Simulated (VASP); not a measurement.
# Li2H6PtO6 (P-3) in VASP: electric field gradients with r2SCAN

Aim: the electric field gradients of Li2H6PtO6 with r2SCAN.

All numbers are computed with VASP 6.6.1; they aren't measurements. Logs are shortened: lines on timing, memory, paths and dates and some standing lists are left out, and cuts for length are marked.

### Step 1. The cell of the first run

It takes space group P-3 (No. 147, trigonal). The conventional cell has a = 5.505 Å, b = 5.505 Å, c = 4.825 Å, α = 90.00°, β = 90.00°, γ = 120.00°. Within 2.7 Å of Li (site symmetry 3) lie 6 O at 2.06 to 2.33 Å and 3 H at 2.64 Å. Within 1.3 Å of H (site symmetry 1) lie 1 O at 0.98 Å. Pt (site symmetry -3) has 6 O at 2.04 Å and 6 H at 2.50 Å within 2.7 Å. O (site symmetry 1) has 1 H at 0.98 Å within 1.3 Å.

### Step 2. Electric field gradients, r2SCAN

Input file POSCAR:

```
Li2H6PtO6
1.0
    5.5046574761      0.0000000000      0.0000000000
   -2.7523287381      4.7671732135      0.0000000000
    0.0000000000      0.0000000000      4.8248370000
Li H Pt O
2 6 1 6
Direct
    0.3333333333      0.6666666667      0.9440210000
    0.6666666667      0.3333333333      0.0559790000
    0.6538350000      0.7757450000      0.3852130000
    0.2242550000      0.8780900000      0.3852130000
    0.1219100000      0.3461650000      0.3852130000
    0.3461650000      0.2242550000      0.6147870000
    0.7757450000      0.1219100000      0.6147870000
    0.8780900000      0.6538350000      0.6147870000
    0.0000000000      0.0000000000      0.0000000000
    0.6879310000      0.6871750000      0.2257510000
    0.3128250000      0.0007560000      0.2257510000
    0.9992440000      0.3120690000      0.2257510000
    0.3120690000      0.3128250000      0.7742490000
    0.6871750000      0.9992440000      0.7742490000
    0.0007560000      0.6879310000      0.7742490000
```

Input file INCAR.step1:

```
ALGO = Normal
EDIFF = 1E-5
ENCUT = 720
GGA = PE
GGA_COMPAT = F
ISMEAR = -1
LASPH = T
LCHARG = F
LREAL = Auto
LWAVE = T
NBANDS = 46
NELM = 120
PREC = Accurate
SIGMA = 0.02
```

Input file INCAR.step2:

```
ALGO = Normal
EDIFF = 1E-7
ENCUT = 720
GGA_COMPAT = F
ISIF = 2
ISMEAR = -1
ISTART = 1
LASPH = T
LCHARG = F
LEFG = T
LMIXTAU = T
LREAL = Auto
LWAVE = F
METAGGA = R2SCAN
NBANDS = 46
NELM = 120
PREC = Accurate
SIGMA = 0.02
```

Input file KPOINTS:

```
k-points
0
Gamma
  5 5 5
```

Potentials or basis: VASP PAW PBE potentials, release 64 (Li_sv, H, Pt_sv_GW, O).

The run is started by

```
$ cat potpaw_PBE.64/Li_sv/POTCAR potpaw_PBE.64/H/POTCAR potpaw_PBE.64/Pt_sv_GW/POTCAR potpaw_PBE.64/O/POTCAR > POTCAR
$ cp INCAR.step1 INCAR
$ mpirun -np 1 vasp_std > vasp.out
$ cp INCAR.step2 INCAR
$ mpirun -np 1 vasp_std > vasp.out
```

OUTCAR:

```text
EDIFF = 1E-7
   ENCUT = 720
   ISIF = 2
   ISMEAR = -1
   ISTART = 1
   LASPH = T
   LREAL = Auto
   METAGGA = R2SCAN
   NELM = 120
   PREC = Accurate

 ion  position               nearest neighbor table
   1  0.333  0.667  0.944-  15 2.06  14 2.06  13 2.06
   2  0.667  0.333  0.056-  12 2.06  11 2.06  10 2.06
   3  0.654  0.776  0.385-  10 0.98
   4  0.224  0.878  0.385-  11 0.98
   5  0.122  0.346  0.385-  12 0.98
   6  0.346  0.224  0.615-  13 0.98
   7  0.776  0.122  0.615-  14 0.98
   8  0.878  0.654  0.615-  15 0.98
   9  0.000  0.000  0.000-  11 2.04  14 2.04  13 2.04  10 2.04  12 2.04  15 2.04
  10  0.688  0.687  0.226-   3 0.98   9 2.04   2 2.06
  11  0.313  0.001  0.226-   4 0.98   9 2.04   2 2.06
  12  0.999  0.312  0.226-   5 0.98   9 2.04   2 2.06
  13  0.312  0.313  0.774-   6 0.98   9 2.04   1 2.06
  14  0.687  0.999  0.774-   7 0.98   9 2.04   1 2.06
  15  0.001  0.688  0.774-   8 0.98   9 2.04   1 2.06

  LATTYP: Found a hexagonal cell.
 ALAT       =     5.5046574761
 C/A-ratio  =     0.8765008579

  Lattice vectors:

 A1 = (   5.5046574761,   0.0000000000,   0.0000000000)
 A2 = (  -2.7523287381,   4.7671732135,   0.0000000000)
 A3 = (   0.0000000000,   0.0000000000,   4.8248370000)

Analysis of symmetry for initial positions (statically):
=====================================================================
 Subroutine PRICEL returns:
 Original cell was already a primitive cell.

 Routine SETGRP: Setting up the symmetry group for a
 hexagonal supercell.

 Subroutine GETGRP returns: Found  6 space group operations
 (whereof  6 operations were pure point group operations)
 out of a pool of 24 trial point group operations.

The static configuration has the point symmetry S_6 .

Analysis of symmetry for dynamics (positions and initial velocities):
=====================================================================
 Subroutine PRICEL returns:
 Original cell was already a primitive cell.

 Routine SETGRP: Setting up the symmetry group for a
 hexagonal supercell.

 Subroutine GETGRP returns: Found  6 space group operations
 (whereof  6 operations were pure point group operations)
 out of a pool of 24 trial point group operations.

The dynamic configuration has the point symmetry S_6 .

 Subroutine INISYM returns: Found  6 space group operations
 (whereof  6 operations are pure point group operations),
 and found     1 'primitive' translations

----------------------------------------------------------------------------------------

                                     Primitive cell

  volume of cell :     126.6117

  direct lattice vectors                    reciprocal lattice vectors
     5.504657476  0.000000000  0.000000000     0.181664346  0.104883959  0.000000000
    -2.752328738  4.767173213  0.000000000     0.000000000  0.209767918  0.000000000
     0.000000000  0.000000000  4.824837000     0.000000000  0.000000000  0.207260888

  length of vectors
     5.504657476  5.504657476  4.824837000     0.209767918  0.209767918  0.207260888

  position of ions in fractional coordinates (direct lattice)
     0.333333333  0.666666667  0.944021000
     0.666666667  0.333333333  0.055979000
     0.653835000  0.775745000  0.385213000
     0.224255000  0.878090000  0.385213000
     0.121910000  0.346165000  0.385213000
     0.346165000  0.224255000  0.614787000
     0.775745000  0.121910000  0.614787000
     0.878090000  0.653835000  0.614787000
     0.000000000  0.000000000  0.000000000
     0.687931000  0.687175000  0.225751000
     0.312825000  0.000756000  0.225751000
     0.999244000  0.312069000  0.225751000
     0.312069000  0.312825000  0.774249000
     0.687175000  0.999244000  0.774249000
     0.000756000  0.687931000  0.774249000

  ion indices of the primitive-cell ions
   primitive index   ion index
                 1           1
                 2           2
                 3           3
                 4           4
                 5           5
                 6           6
                 7           7
                 8           8
                 9           9
                10          10
                11          11
                12          12
                13          13
                14          14
                15          15

[... 81 lines left out ...]
   NUPDOWN=      -1.0000    fix difference up-down
   EMIN   =  10.00;   EMAX   =-10.00  energy-range for DOS
   EFERMI =   0.00;   METHOD = LEGACY
   ISMEAR =    -1;   SIGMA  =   0.02  broadening in eV -4-tet -1-fermi 0-gaus
   EFERMI_NEDOS =   21; number of points for ismear=-14 and -15
   IALGO  =     38    algorithm
   IMIX   =      4    mixing-type and parameters
     AMIX     =   0.40;   BMIX     =  1.00
     AMIX_MAG =   1.60;   BMIX_MAG =  1.00
  volume/ion in A,a.u.               =       8.44        56.96
  Fermi-wavevector in a.u.,A,eV,Ry     =   1.317543  2.489796 23.618625  1.735920
  Thomas-Fermi vector in A             =   2.447577
   LORBIT       =      0    0 simple, 1 ext, 2 COOP (PROOUT), +10 PAW based schemes
   METAGGA = R2SCAN    functional components
   LHFCALC =     F    Hartree Fock is set to
   AEXX    =    0.0000 exact exchange contribution
   IVDW    =     0    specifies the selected vdW correction
   LEPSILON=     F    determine dielectric tensor
   LRPA    =     F    only Hartree local field effects (RPA)
 non-spin polarized calculation
  energy-cutoff  :      720.00
  volume of cell :      126.61
 maximum number of plane-waves:      5592
   NGX = 25   NGY = 25   NGZ = 21

 number of electron      66.0000010 magnetization

 Free energy of the ion-electron system (eV)
  ---------------------------------------------------
  ext. energy  EPLUGINS =         0.00000000
  ---------------------------------------------------
  free energy    TOTEN  =      -131.29759871 eV

  energy without entropy =     -131.29759871  energy(sigma->0) =     -131.29759871

 E-fermi :   1.2485     XC(G=0): -10.1048

 val. band max:        0.5514037513   @ k =   0.4000  -0.0000   0.0000
 cond. band min:       3.6435036277   @ k =  -0.2000  -0.4000   0.4000
 fundamental gap:      3.0920998764
 Fermi energy:         1.2484788030

 k-point     1 :       0.0000    0.0000    0.0000
  band No.  band energies     occupation
      1    -100.2451      2.00000
      2     -53.7624      2.00000
      3     -53.7624      2.00000
      4     -53.7043      2.00000
      5     -44.0036      2.00000
      6     -43.9976      2.00000
[... 1093 lines left out ...]
     44      12.3056      0.00000
     45      12.8362      0.00000
 [bands above 45 left out]

------------------------ aborting loop because EDIFF is reached ----------------------------------------

  FORCE on cell =-STRESS in cart. coord.  units (eV):
  Direction    XX          YY          ZZ          XY          YZ          ZX
  --------------------------------------------------------------------------------------
  -------------------------------------------------------------------------------------
  Total       -4.3060448     -4.3060448     -4.7932136      0.0000136      0.0000000      0.0000000
  in kB      -54.4898040    -54.4898040    -60.6545638      0.0001720      0.0000000      0.0000000
  external PRESSURE =     -56.5447239 kB  Pullay stress =       0.0000000 kB

 VOLUME and BASIS-vectors are now :
 -----------------------------------------------------------------------------
  energy-cutoff  :      720.00
  volume of cell :      126.61
      direct lattice vectors                 reciprocal lattice vectors
     5.504657476  0.000000000  0.000000000     0.181664346  0.104883959  0.000000000
    -2.752328738  4.767173213  0.000000000     0.000000000  0.209767918  0.000000000
     0.000000000  0.000000000  4.824837000     0.000000000  0.000000000  0.207260888

 POSITION                                       TOTAL-FORCE (eV/Angst)
 -----------------------------------------------------------------------------------
     -0.00000      3.17812      4.55475         0.000000      0.000000     -0.064412
      2.75233      1.58906      0.27009         0.000000      0.000000      0.064412
      1.46403      3.69811      1.85859         0.051680     -0.153633     -0.196325
     -1.18235      4.18601      1.85859         0.107210      0.121573     -0.196325
     -0.28169      1.65023      1.85859        -0.158891      0.032060     -0.196325
      1.28830      1.06906      2.96625        -0.051680      0.153633      0.196325
      3.93467      0.58117      2.96625        -0.107210     -0.121573      0.196325
      3.03402      3.11694      2.96625         0.158891     -0.032060      0.196325
      0.00000      0.00000      0.00000         0.000000      0.000000      0.000000
      1.89549      3.27588      1.08921         0.001449      0.356623      0.120603
      1.71991      0.00360      1.08921        -0.309569     -0.177057      0.120603
      4.64158      1.48769      1.08921         0.308121     -0.179566      0.120603
      0.85684      1.49129      3.73563        -0.001449     -0.356623     -0.120603
      1.03242      4.76357      3.73563         0.309569      0.177057     -0.120603
     -1.88925      3.27949      3.73563        -0.308121      0.179566     -0.120603
 -----------------------------------------------------------------------------------
    total drift:                               -0.000000      0.000000      0.000000

  FREE ENERGIE OF THE ION-ELECTRON SYSTEM (eV)
  ---------------------------------------------------
  free  energy   TOTEN  =      -131.2975987080 eV

  energy  without entropy=     -131.2975987080  energy(sigma->0) =     -131.29759871

 Electric field gradients (V/A^2)
---------------------------------------------------------------------
 ion       V_xx      V_yy      V_zz      V_xy      V_xz      V_yz
---------------------------------------------------------------------
   1      -0.132    -0.136     0.268    -0.004    -0.000    -0.000
   2      -0.132    -0.136     0.268    -0.004    -0.000    -0.000
   3      -8.808    -7.496    16.304   -10.564   -21.292    19.391
   4     -16.972     0.668    16.304     5.850    -6.147   -28.135
   5       1.325   -17.629    16.304     4.713    27.439     8.744
   6      -8.808    -7.496    16.304   -10.564   -21.292    19.391
   7     -16.972     0.668    16.304     5.850    -6.147   -28.135
   8       1.325   -17.629    16.304     4.713    27.439     8.744
   9     -23.847   -23.847    47.694     0.001     0.000     0.000
  10     -62.843    18.810    44.033    18.731  -112.937     1.409
  11      14.623   -58.656    44.033    25.989    55.248   -98.511
  12     -17.825   -26.208    44.033   -44.727    57.689    97.101
  13     -62.843    18.810    44.033    18.731  -112.937     1.409
  14      14.623   -58.656    44.033    25.989    55.248   -98.511
  15     -17.825   -26.208    44.033   -44.727    57.689    97.101
---------------------------------------------------------------------

 Electric field gradients after diagonalization (V/A^2)
 (convention: |V_zz| > |V_xx| > |V_yy|)
----------------------------------------------------------------------
 ion       V_xx      V_yy      V_zz     asymmetry (V_yy - V_xx)/ V_zz
----------------------------------------------------------------------
   1      -0.138    -0.130     0.268       0.031
   2      -0.138    -0.130     0.268       0.031
   3     -21.024   -17.935    38.959       0.079
   4     -21.025   -17.935    38.959       0.079
   5     -21.025   -17.934    38.959       0.079
   6     -21.024   -17.935    38.959       0.079
   7     -21.025   -17.935    38.959       0.079
   8     -21.025   -17.934    38.959       0.079
   9     -23.848   -23.846    47.694       0.000
  10     116.345    19.779  -136.124       0.709
  11     116.345    19.780  -136.125       0.709
  12     116.344    19.784  -136.127       0.709
  13     116.345    19.779  -136.124       0.709
  14     116.345    19.780  -136.125       0.709
  15     116.344    19.784  -136.127       0.709
----------------------------------------------------------------------

           NMR quadrupolar parameters

 Cq : quadrupolar parameter    Cq=e*Q*V_zz/h
 eta: asymmetry parameters     (V_yy - V_xx)/ V_zz
 Q  : nuclear electric quadrupole moment in mb (millibarn)
----------------------------------------------------------------------
 ion       Cq(MHz)       eta       Q (mb)
----------------------------------------------------------------------
   1       0.001       0.031       1.000
   2       0.001       0.031       1.000
   3       0.094       0.079       1.000
   4       0.094       0.079       1.000
   5       0.094       0.079       1.000
   6       0.094       0.079       1.000
   7       0.094       0.079       1.000
   8       0.094       0.079       1.000
   9       0.115       0.000       1.000
  10      -0.329       0.709       1.000
  11      -0.329       0.709       1.000
  12      -0.329       0.709       1.000
  13      -0.329       0.709       1.000
  14      -0.329       0.709       1.000
  15      -0.329       0.709       1.000
----------------------------------------------------------------------
```

It took 21 min on 1 thread of Intel Xeon Platinum 8259CL at 2.50GHz (Skylake/Cascade Lake), shared host; peak memory 0.41 GiB.

Results:

```yaml
Free_energy: -131.2976 eV
Pressure: -5.7 GPa
Largest_force: 0.376 eV/Å
Band_gap_on_the_k_mesh: 3.09 eV (least direct gap 3.20 eV)
Largest_electric_field_gradient_by_atom: Li +0.3; H +39.0; Pt +47.7; O -136.1 V/Å²
```

Forces on the atoms (eV/Å):
```
Li   0.000  0.000 -0.064
Li   0.000  0.000  0.064
H    0.052 -0.154 -0.196
H    0.107  0.122 -0.196
H   -0.159  0.032 -0.196
H   -0.052  0.154  0.196
H   -0.107 -0.122  0.196
H    0.159 -0.032  0.196
Pt   0.000  0.000  0.000
O    0.001  0.357  0.121
O   -0.310 -0.177  0.121
O    0.308 -0.180  0.121
O   -0.001 -0.357 -0.121
O    0.310  0.177 -0.121
O   -0.308  0.180 -0.121
```

Levels at points of the mesh, in eV from the valence-band top:
```csv
k point,band 29,band 30,band 31,band 32,band 33,band 34,band 35,band 36,band 37,band 38
"(0.00, 0.00, 0.00)",-1.30,-1.30,-0.84,-0.15,-0.15,3.41,3.41,4.44,9.09,9.41
```

Electric field gradients, principal values (V/Å²):
```
atom    least   middle  greatest (by size)
1 Li   -0.130   -0.138               0.268
2 Li   -0.130   -0.138               0.268
 3 H  -17.935  -21.024              38.959
 4 H  -17.935  -21.025              38.959
 5 H  -17.934  -21.025              38.959
 6 H  -17.935  -21.024              38.959
 7 H  -17.935  -21.025              38.959
 8 H  -17.934  -21.025              38.959
9 Pt  -23.846  -23.848              47.694
10 O   19.779  116.345            -136.124
11 O   19.780  116.345            -136.125
12 O   19.784  116.344            -136.127
13 O   19.779  116.345            -136.124
14 O   19.780  116.345            -136.125
15 O   19.784  116.344            -136.127
```

Caveat: the cell stands under tension; without QUAD_EFG the Cq values of the log hold for a quadrupole moment of 1 mb, not for the nuclei; the PAW data sets were made with another functional, which shifts forces and pressure a little; spin-orbit coupling is left out, which moves the levels of the heavy elements. A k mesh can miss the band edges.
